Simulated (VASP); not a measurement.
# ZrO2: cell size against the level of theory, part 2 of 2

How close do the usual functionals, with and without dispersion, come to the cell of ZrO2? LASPH is on for some levels and off for others; the table marks which. The start is a cell from a database of measured crystal structures.

VASP 6.6.1, plane waves and PAW; the level of theory is named at each step.

So far. Step 2 (Relaxation with PBE): It ends with forces that vanish by symmetry and a pressure of -0.01 GPa. The volume lies +1.6 % from that of the database's start. The conventional cell has a = 5.118 Å.

### Step 3. Relaxation with LDA

This step: LDA; plane waves and PAW (Zr_sv, O) (VASP 6.6.1).

LDA, the lowest rung, knows the local density alone.

The input, INCAR:

```
SYSTEM = ZrO2
PREC = Accurate
ENCUT = 560
EDIFF = 1E-06
NELM = 100
ISMEAR = -1
SIGMA = 0.05
LREAL = .FALSE.
ALGO = Normal
GGA = CA
NBANDS = 18
LORBIT = 11
LWAVE = .FALSE.
LCHARG = .FALSE.
KPAR = 2
IBRION = 2
NSW = 60
ISIF = 3
EDIFFG = -0.01
```

The input, POSCAR:

```
ZrO2
1.0
    0.0000000000      2.5450000000      2.5450000000
    2.5450000000      0.0000000000      2.5450000000
    2.5450000000      2.5450000000      0.0000000000
Zr O
1 2
Direct
    0.0000000000      0.0000000000      0.0000000000
    0.2500000000      0.2500000000      0.2500000000
    0.7500000000      0.7500000000      0.7500000000
```

The input, KPOINTS:

```
Automatic mesh
0
Gamma
8 8 8
0 0 0
```

The projector-augmented-wave data sets are Zr_sv and O (PBE family, release 64).

The run is started by

```console
mpirun -np 2 vasp_std
```

What it wrote:

```text
[banner, memory and clock lines left out]
running    2 mpi-ranks, on    1 nodes
 distrk:  each k-point on    1 cores,    2 groups
 distr:  one band on    1 cores,    1 groups

 POSCAR found type information on POSCAR ZrO
 POSCAR found :  2 types and       3 ions
|                                                                             |
|               ----> ADVICE to this user running VASP <----                  |
|                                                                             |
|     You enforced a specific xc type in the INCAR file but a different       |
|     [... a line on the potential file left out ...]
|     I HOPE YOU KNOW WHAT YOU ARE DOING!                                     |
|                                                                             |

 LDA part: xc-table for (Slater(with rela. corr.)+CA(PZ))
 , standard interpolation
 POSCAR, INCAR and KPOINTS ok, starting setup
 FFT: planning ... GRIDC
 FFT: planning ... GRID_SOFT
 FFT: planning ... GRID
 WAVECAR not read
 entering main loop
       N       E                     dE             d eps       ncg     rms          rms(c)
DAV:   1     0.188457547167E+03    0.18846E+03   -0.14983E+04  1044   0.144E+03
DAV:   2    -0.275831350696E+02   -0.21604E+03   -0.21018E+03  1282   0.368E+02
DAV:   3    -0.371213174226E+02   -0.95382E+01   -0.94993E+01  1432   0.736E+01
DAV:   4    -0.374239401209E+02   -0.30262E+00   -0.30243E+00  1458   0.102E+01
DAV:   5    -0.374281907768E+02   -0.42507E-02   -0.42506E-02  1316   0.121E+00    0.248E+01
DAV:   6    -0.316327187450E+02    0.57955E+01   -0.24033E+01  1094   0.399E+01    0.945E+00
DAV:   7    -0.315080388030E+02    0.12468E+00   -0.13537E+00  1422   0.846E+00    0.717E+00
DAV:   8    -0.314379149321E+02    0.70124E-01   -0.24711E-01  1076   0.462E+00    0.884E-01
DAV:   9    -0.314349059630E+02    0.30090E-02   -0.23938E-02  1288   0.121E+00    0.501E-01
DAV:  10    -0.314349261170E+02   -0.20154E-04   -0.38410E-03  1098   0.624E-01    0.201E-01
DAV:  11    -0.314349020089E+02    0.24108E-04   -0.94153E-04  1060   0.293E-01    0.115E-01
DAV:  12    -0.314348498977E+02    0.52111E-04   -0.20229E-04  1094   0.124E-01    0.818E-03
DAV:  13    -0.314348495809E+02    0.31673E-06   -0.33769E-06  1258   0.177E-02
   1 F= -.31434850E+02 E0= -.31434850E+02  d E =-.314348E+02
 curvature:   0.00 expect dE= 0.000E+00 dE for cont linesearch  0.000E+00
 trial: gam= 0.00000 g(F)=  0.237E-47 g(S)=  0.145E+00 ort = 0.000E+00 (trialstep = 0.100E+01)
 search vector abs. value=  0.145E+00
 bond charge predicted
       N       E                     dE             d eps       ncg     rms          rms(c)
DAV:   1    -0.324888928824E+02   -0.10540E+01   -0.34158E+01  1104   0.562E+01    0.133E+01
DAV:   2    -0.315415257167E+02    0.94737E+00   -0.28233E+00  1158   0.138E+01    0.466E+00
DAV:   3    -0.313709522403E+02    0.17057E+00   -0.71921E-01  1350   0.701E+00    0.102E+00
DAV:   4    -0.313772270589E+02   -0.62748E-02   -0.76838E-02  1596   0.166E+00    0.102E+00
DAV:   5    -0.313866649931E+02   -0.94379E-02   -0.59362E-03  1644   0.504E-01    0.472E-01
DAV:   6    -0.313914988093E+02   -0.48338E-02   -0.88914E-03  1632   0.495E-01    0.508E-02
DAV:   7    -0.313914904058E+02    0.84035E-05   -0.82664E-05  1130   0.740E-02    0.325E-02
DAV:   8    -0.313915029310E+02   -0.12525E-04   -0.21279E-05  1162   0.501E-02    0.126E-02
DAV:   9    -0.313915029841E+02   -0.53109E-07   -0.86887E-07   592   0.105E-02
   2 F= -.31391503E+02 E0= -.31391503E+02  d E =0.433466E-01
 trial-energy change:    0.043347  1 .order    0.048939   -0.145189    0.243068
 step:   0.3946(harm=  0.3740)  dis= 0.00000  next Energy=   -31.463839 (dE=-0.290E-01)
 bond charge predicted
       N       E                     dE             d eps       ncg     rms          rms(c)
DAV:   1    -0.318358551301E+02   -0.44435E+00   -0.12180E+01  1130   0.341E+01    0.753E+00
DAV:   2    -0.315334858209E+02    0.30237E+00   -0.11828E+00  1246   0.889E+00    0.306E+00
DAV:   3    -0.314601147924E+02    0.73371E-01   -0.22165E-01  1368   0.410E+00    0.537E-01
DAV:   4    -0.314595309732E+02    0.58382E-03   -0.43701E-02  1602   0.136E+00    0.563E-01
DAV:   5    -0.314619310505E+02   -0.24001E-02   -0.15473E-03  1468   0.290E-01    0.325E-01
DAV:   6    -0.314644194546E+02   -0.24884E-02   -0.47875E-03  1672   0.373E-01    0.366E-02
DAV:   7    -0.314644030977E+02    0.16357E-04   -0.58446E-05  1188   0.575E-02    0.328E-02
DAV:   8    -0.314644153450E+02   -0.12247E-04   -0.17252E-05  1106   0.443E-02    0.873E-03
DAV:   9    -0.314644151429E+02    0.20212E-06   -0.51683E-07   610   0.714E-03
   3 F= -.31464415E+02 E0= -.31464415E+02  d E =-.295656E-01
 curvature:  -0.19 expect dE=-0.638E-05 dE for cont linesearch -0.638E-05
 trial: gam=-0.01511 g(F)=  0.113E-48 g(S)=  0.342E-04 ort = 0.223E-02 (trialstep = 0.879E+00)
 search vector abs. value=  0.814E-08
 reached required accuracy - stopping structural energy minimisation
```

It took 10 s on 2 MPI ranks of Intel Xeon 6975P-C (Granite Rapids), shared host; peak memory 0.29 GiB.

From OUTCAR (step 3):

```text
The static configuration has the point symmetry O_h .

 Found     29 irreducible k-points:

   NELECT =      24.0000    total number of electrons

 E-fermi :   8.2826

 k-point     1 :       0.0000    0.0000    0.0000
  band No.  band energies     occupation
    ...
      8       1.7724      2.00000
      9       1.7724      2.00000
     10       6.7037      2.00000
     11       6.7037      2.00000
     12       6.7037      2.00000
     13      10.5774      0.00000
     14      10.5774      0.00000
     15      13.8978      0.00000
     16      17.0649      0.00000
     17      17.0649      0.00000
    ...

 k-point     2 :       0.1250    0.0000    0.0000
  band No.  band energies     occupation
    ...
      8       1.9307      2.00000
      9       2.2289      2.00000
     10       6.3308      2.00000
     11       6.4010      2.00000
     12       6.4010      2.00000
     13      10.8972      0.00000
     14      10.8972      0.00000
     15      14.3603      0.00000
     16      16.4932      0.00000
     17      16.8142      0.00000
    ...

  Total       -0.0266153     -0.0266153     -0.0266153      0.0000000      0.0000000      0.0000000
  in kB       -1.3371226     -1.3371226     -1.3371226      0.0000000      0.0000000      0.0000000
  external PRESSURE =      -1.3371226 kB  Pullay stress =       0.0000000 kB

  energy-cutoff  :      560.00
  volume of cell :       31.89
      direct lattice vectors                 reciprocal lattice vectors
     0.000000000  2.516984096  2.516984096    -0.198650441  0.198650441  0.198650441
     2.516984096  0.000000000  2.516984096     0.198650441 -0.198650441  0.198650441
     2.516984096  2.516984096  0.000000000     0.198650441  0.198650441 -0.198650441

 POSITION                                       TOTAL-FORCE (eV/Angst)
 -----------------------------------------------------------------------------------
      0.00000      0.00000      0.00000        -0.000000     -0.000000      0.000000
      1.25849      1.25849      1.25849        -0.000000     -0.000000      0.000000
      3.77548      3.77548      3.77548         0.000000      0.000000     -0.000000
 -----------------------------------------------------------------------------------
    total drift:                                0.000000      0.000000      0.000000

  FREE ENERGIE OF THE ION-ELECTRON SYSTEM (eV)
  ---------------------------------------------------
  free  energy   TOTEN  =       -31.4644151429 eV

  energy  without entropy=      -31.4644151429  energy(sigma->0) =      -31.46441514

 total charge
# of ion       s       p       d       tot
------------------------------------------
    1        2.179   6.058   1.372   9.609
    2        1.549   3.533   0.000   5.083
    3        1.549   3.533   0.000   5.083
--------------------------------------------------
tot          5.278  13.124   1.372  19.774

[... 8 parts as in an earlier step ...]

[... 5 further parts left out ...]
```

CONTCAR:

```
ZrO2
   1.00000000000000
     0.0000000000000000    2.5169840956820417    2.5169840956820417
     2.5169840956820417    0.0000000000000000    2.5169840956820417
     2.5169840956820417    2.5169840956820417    0.0000000000000000
  Zr              O
     1     2
Direct
     0.0000000000000000    0.0000000000000000    0.0000000000000000
     0.2500000000000000    0.2500000000000000    0.2500000000000000
     0.7500000000000000    0.7500000000000000    0.7500000000000000
```

The PAW data sets were made with PBE, though LDA sets exist; this is a small mismatch.

Relaxation path:

| step | energy less that of the first step (eV) | largest force (eV/Å) | pressure (GPa) | volume (Å³) |
| --- | --- | --- | --- | --- |
| 1 | 0.0000 | 0.0000 | -8.43 | 32.97 |
| 2 | 0.0433 | 0.0000 | 15.36 | 30.29 |
| 3 | -0.0296 | 0.0000 | -0.13 | 31.89 |

| conventional cell, symmetrised | before | after | change |
| --- | --- | --- | --- |
| a (Å) | 5.090 | 5.034 | -1.1 % |
| b (Å) | 5.090 | 5.034 | -1.1 % |
| c (Å) | 5.090 | 5.034 | -1.1 % |
| volume (Å³/atom) | 10.99 | 10.63 | -3.3 % |

The relaxed structure:

```xyz
3
Lattice="0.0000 2.5170 2.5170 2.5170 0.0000 2.5170 2.5170 2.5170 0.0000" Properties=species:S:1:pos:R:3 pbc="T T T"
Zr    0.0000    0.0000    0.0000
O     1.2585    1.2585    1.2585
O     3.7755    3.7755    3.7755
```

This step gave:

* free energy (TOTEN): -31.46 eV
* Fermi energy: 8.283 eV
* pressure: -0.1337 GPa
* gap on the k-mesh: 3.320 eV
* least direct gap on the k-mesh: 3.773 eV

It ends at 10.63 Å³/atom, -3.3 % from the start, with -0.13 GPa left. The conventional cell has a = 5.034 Å.

### Step 4. Relaxation with r2SCAN

This step: r2SCAN; plane waves and PAW (Zr_sv, O) (VASP 6.6.1).

r2SCAN adds the kinetic-energy density, costs more than a GGA and is run with LASPH.

INCAR, as its differences from that of step 3:

```diff
@@ -9,3 +9,4 @@
 ALGO = Normal
-GGA = CA
+METAGGA = R2SCAN
+LASPH = .TRUE.
 NBANDS = 18
```

POSCAR is that of step 3.

KPOINTS is that of step 3.

The run is started by

```console
mpirun -np 2 vasp_std
```

What it wrote:

```text
[banner, memory and clock lines left out]
running    2 mpi-ranks, on    1 nodes
[...]
[... a notice as in an earlier step ...]

 LDA part: xc-table for (None), standard interpolation
 POSCAR, INCAR and KPOINTS ok, starting setup
[...]
entering main loop
       N       E                     dE             d eps       ncg     rms          rms(c)
DAV:   1     0.172474929667E+03    0.17247E+03   -0.15297E+04  1044   0.147E+03
DAV:   2    -0.511462036213E+02   -0.22362E+03   -0.21776E+03  1274   0.381E+02
DAV:   3    -0.615371809964E+02   -0.10391E+02   -0.10349E+02  1518   0.767E+01
DAV:   4    -0.618829914850E+02   -0.34581E+00   -0.34541E+00  1492   0.108E+01
[...]
DAV:  12    -0.458577719763E+02    0.97538E-04   -0.50038E-04  1232   0.192E-01    0.583E-02
DAV:  13    -0.458577677055E+02    0.42708E-05   -0.36078E-05  1178   0.548E-02    0.258E-03
DAV:  14    -0.458577675654E+02    0.14015E-06   -0.85236E-07   808   0.675E-03
   1 F= -.45857768E+02 E0= -.45857768E+02  d E =-.458578E+02
[...]
DAV:   4    -0.458577520352E+02    0.27088E-05   -0.28334E-05  1720   0.386E-02    0.151E-02
DAV:   5    -0.458577525295E+02   -0.49434E-06   -0.13762E-06   822   0.892E-03
   2 F= -.45857753E+02 E0= -.45857753E+02  d E =0.150358E-04
 trial-energy change:    0.000015  1 .order    0.000007   -0.000052    0.000066
 step:   0.3493(harm=  0.4369)  dis= 0.00000  next Energy=   -45.857776 (dE=-0.869E-05)
[...]
N       E                     dE             d eps       ncg     rms          rms(c)
DAV:   1    -0.458579135674E+02   -0.16153E-03   -0.49603E-03  1112   0.690E-01    0.130E-01
DAV:   2    -0.458578006926E+02    0.11287E-03   -0.42395E-04  1230   0.170E-01    0.521E-02
DAV:   3    -0.458577735057E+02    0.27187E-04   -0.65955E-05  1338   0.717E-02    0.961E-03
DAV:   4    -0.458577734613E+02    0.44397E-07   -0.12017E-05  1710   0.252E-02    0.991E-03
DAV:   5    -0.458577753707E+02   -0.19094E-05   -0.54965E-07   602   0.594E-03    0.351E-03
DAV:   6    -0.458577769262E+02   -0.15555E-05   -0.14729E-06   924   0.591E-03    0.937E-04
DAV:   7    -0.458577769142E+02    0.11987E-07   -0.10282E-07   528   0.237E-03
   3 F= -.45857777E+02 E0= -.45857777E+02  d E =-.934886E-05
[...]
reached required accuracy - stopping structural energy minimisation
```

The job ended after 41 s (2 MPI ranks; peak memory 0.32 GiB; 81 s of CPU time).

OUTCAR, selected parts (step 4):

```text
  Total        0.0021784      0.0021784      0.0021784      0.0000000     -0.0000000      0.0000000
  in kB        0.1058058      0.1058058      0.1058058      0.0000000     -0.0000000      0.0000000
  external PRESSURE =       0.1058058 kB  Pullay stress =       0.0000000 kB

 POSITION                                       TOTAL-FORCE (eV/Angst)
 -----------------------------------------------------------------------------------
      0.00000      0.00000      0.00000        -0.000000     -0.000000     -0.000000
      1.27273      1.27273      1.27273        -0.000000      0.000000     -0.000000
      3.81820      3.81820      3.81820         0.000000      0.000000      0.000000
 -----------------------------------------------------------------------------------
    total drift:                                0.000000      0.000000      0.000000

  FREE ENERGIE OF THE ION-ELECTRON SYSTEM (eV)
  ---------------------------------------------------
  free  energy   TOTEN  =       -45.8577769142 eV

  energy  without entropy=      -45.8577769142  energy(sigma->0) =      -45.85777691

[... 2 parts as in an earlier step ...]

[... 2 further parts left out ...]
[key lines of the parts left out:]
E-fermi :   7.8834
```

The PAW data sets were made with PBE, which is usual practice but a small mismatch for other functionals.

Little changed from the start: no atom moved by 0.005 Å and no cell edge by 0.1 %.

It ends at 11.00 Å³/atom, +0.1 % from the start, with 0.01 GPa left. The conventional cell has a = 5.091 Å.

### Step 5. Relaxation with PBE + D3(BJ)

This step: PBE with D3(BJ); plane waves and PAW (Zr_sv, O) (VASP 6.6.1).

A dispersion term adds the long-range attraction that semilocal functionals lack. D3 with Becke-Johnson damping keeps a finite attraction at short range.

INCAR, as its differences from that of step 4:

```diff
@@ -9,4 +9,4 @@
 ALGO = Normal
-METAGGA = R2SCAN
-LASPH = .TRUE.
+GGA = PE
+IVDW = 12
 NBANDS = 18
```

POSCAR is that of step 4.

KPOINTS is that of step 4.

The run is started by

```console
mpirun -np 2 vasp_std
```

What it wrote:

```text
[... set-up lines as in an earlier step ...]
 entering main loop
       N       E                     dE             d eps       ncg     rms          rms(c)
[... 14 cycles as in an earlier step ...]
   1 F= -.29362989E+02 E0= -.29362989E+02  d E =-.293630E+02
[...]
reached required accuracy - stopping structural energy minimisation
```

Elapsed: 5.2 s, on 2 MPI ranks; peak memory 0.33 GiB; 9.4 s of CPU time.

From OUTCAR (step 5):

```text
 Edisp (eV)   -0.80102

  Total      -0.02812    -0.02812    -0.02812     0.00000     0.00000    -0.00000
  in kB      -1.36664    -1.36664    -1.36664     0.00000     0.00000    -0.00000
  external pressure =       -1.37 kB  Pullay stress =        0.00 kB

 POSITION                                       TOTAL-FORCE (eV/Angst)
 -----------------------------------------------------------------------------------
      0.00000      0.00000      0.00000        -0.000000     -0.000000      0.000000
      1.27250      1.27250      1.27250        -0.000000     -0.000000     -0.000000
      3.81750      3.81750      3.81750         0.000000      0.000000      0.000000
 -----------------------------------------------------------------------------------
    total drift:                                0.000000      0.000000      0.000000

  FREE ENERGIE OF THE ION-ELECTRON SYSTEM (eV)
  ---------------------------------------------------
  free  energy   TOTEN  =       -29.3629894430 eV

  energy  without entropy=      -29.3629894430  energy(sigma->0) =      -29.36298944

[... 2 parts as in an earlier step ...]

[... 2 further parts left out ...]
[key lines of the parts left out:]
E-fermi :   8.1958
```

Little changed from the start: no atom moved by 0.005 Å and no cell edge by 0.1 %.

It ends at 10.99 Å³/atom, under 0.05 % from the start, with -0.14 GPa left. The conventional cell has a = 5.090 Å. Against plain PBE, the dispersion term moves a by -0.5 %.

### Step 6. The cells as a table

This step: relaxed cells at several levels; plane waves and PAW (VASP 6.6.1).

This step runs nothing: it gathers the runs above.

Lengths are those of the conventional cell; cost is the wall time of each run, as given at its step, times its ranks, without the set-up around it; LASPH differs between rows, which moves results and costs too. Results by level, by row:

| level | volume (Å³/atom) | change from the start (%) | a (Å) | cost (core minutes) | LASPH |
| --- | --- | --- | --- | --- | --- |
| PBE | 11.17 | 1.6 | 5.118 | 0.373 | off |
| LDA | 10.63 | -3.3 | 5.034 | 0.333 | off |
| r2SCAN | 11 | 0.1 | 5.091 | 1.37 | on |
| PBE + D3(BJ) | 10.99 | 0 | 5.09 | 0.173 | off |

### Step 7. Summary of results

```yaml
volume_pbe: 11.17 Å³/atom
volume_lda: 10.63 Å³/atom
volume_r2scan: 11.00 Å³/atom
volume_pbe_d3_bj: 10.99 Å³/atom
```

**Reading.** For ZrO2 the levels give volumes between 10.63 Å³/atom (LDA) and 11.17 Å³/atom (PBE), a spread of 5.1 %, while the cost of the finished runs spans a factor of 7.9. Against the volume of the start, a cell from experiment, PBE + D3(BJ) comes nearest (under 0.05 %) and LDA lies farthest (-3.3 %); thermal expansion is in that cell alone. Within 2 % of it: PBE, r2SCAN and PBE + D3(BJ). The costs hold the number of ionic steps as well as the price of the functional. Adding D3(BJ) to PBE changes the volume by -1.6 % (a by -0.5 %). Within 0.02 Å all end in space group Fm-3m; the runs can't lower the symmetry of the start. LASPH is on for some levels and off for others, so differences between them are not the functional's alone. Each is a single relaxation on the plane waves of the start cell, so larger changes of volume carry a basis-set error that was not tested here. Zero-point and thermal expansion are not included.

[Lines on the potential files, build, host, timing and source positions are cut from VASP's logs without a mark.]

[Logs are printed without paths, hosts, clocks, repeated set-up lines and the standing remarks that a program may print on its own settings, such as how far it seeks lower states.]

[Hosts, paths, dates, database ids (printed as entryN), source tags and the programs' standing remarks are cut or masked in the printed files.]

[A measured line is paired with the nearest computed mode of its activity, which favours agreement.]

[In band tables of VASP the shares of atoms and orbitals are scaled to a sum of 1 inside the atoms' spheres.]
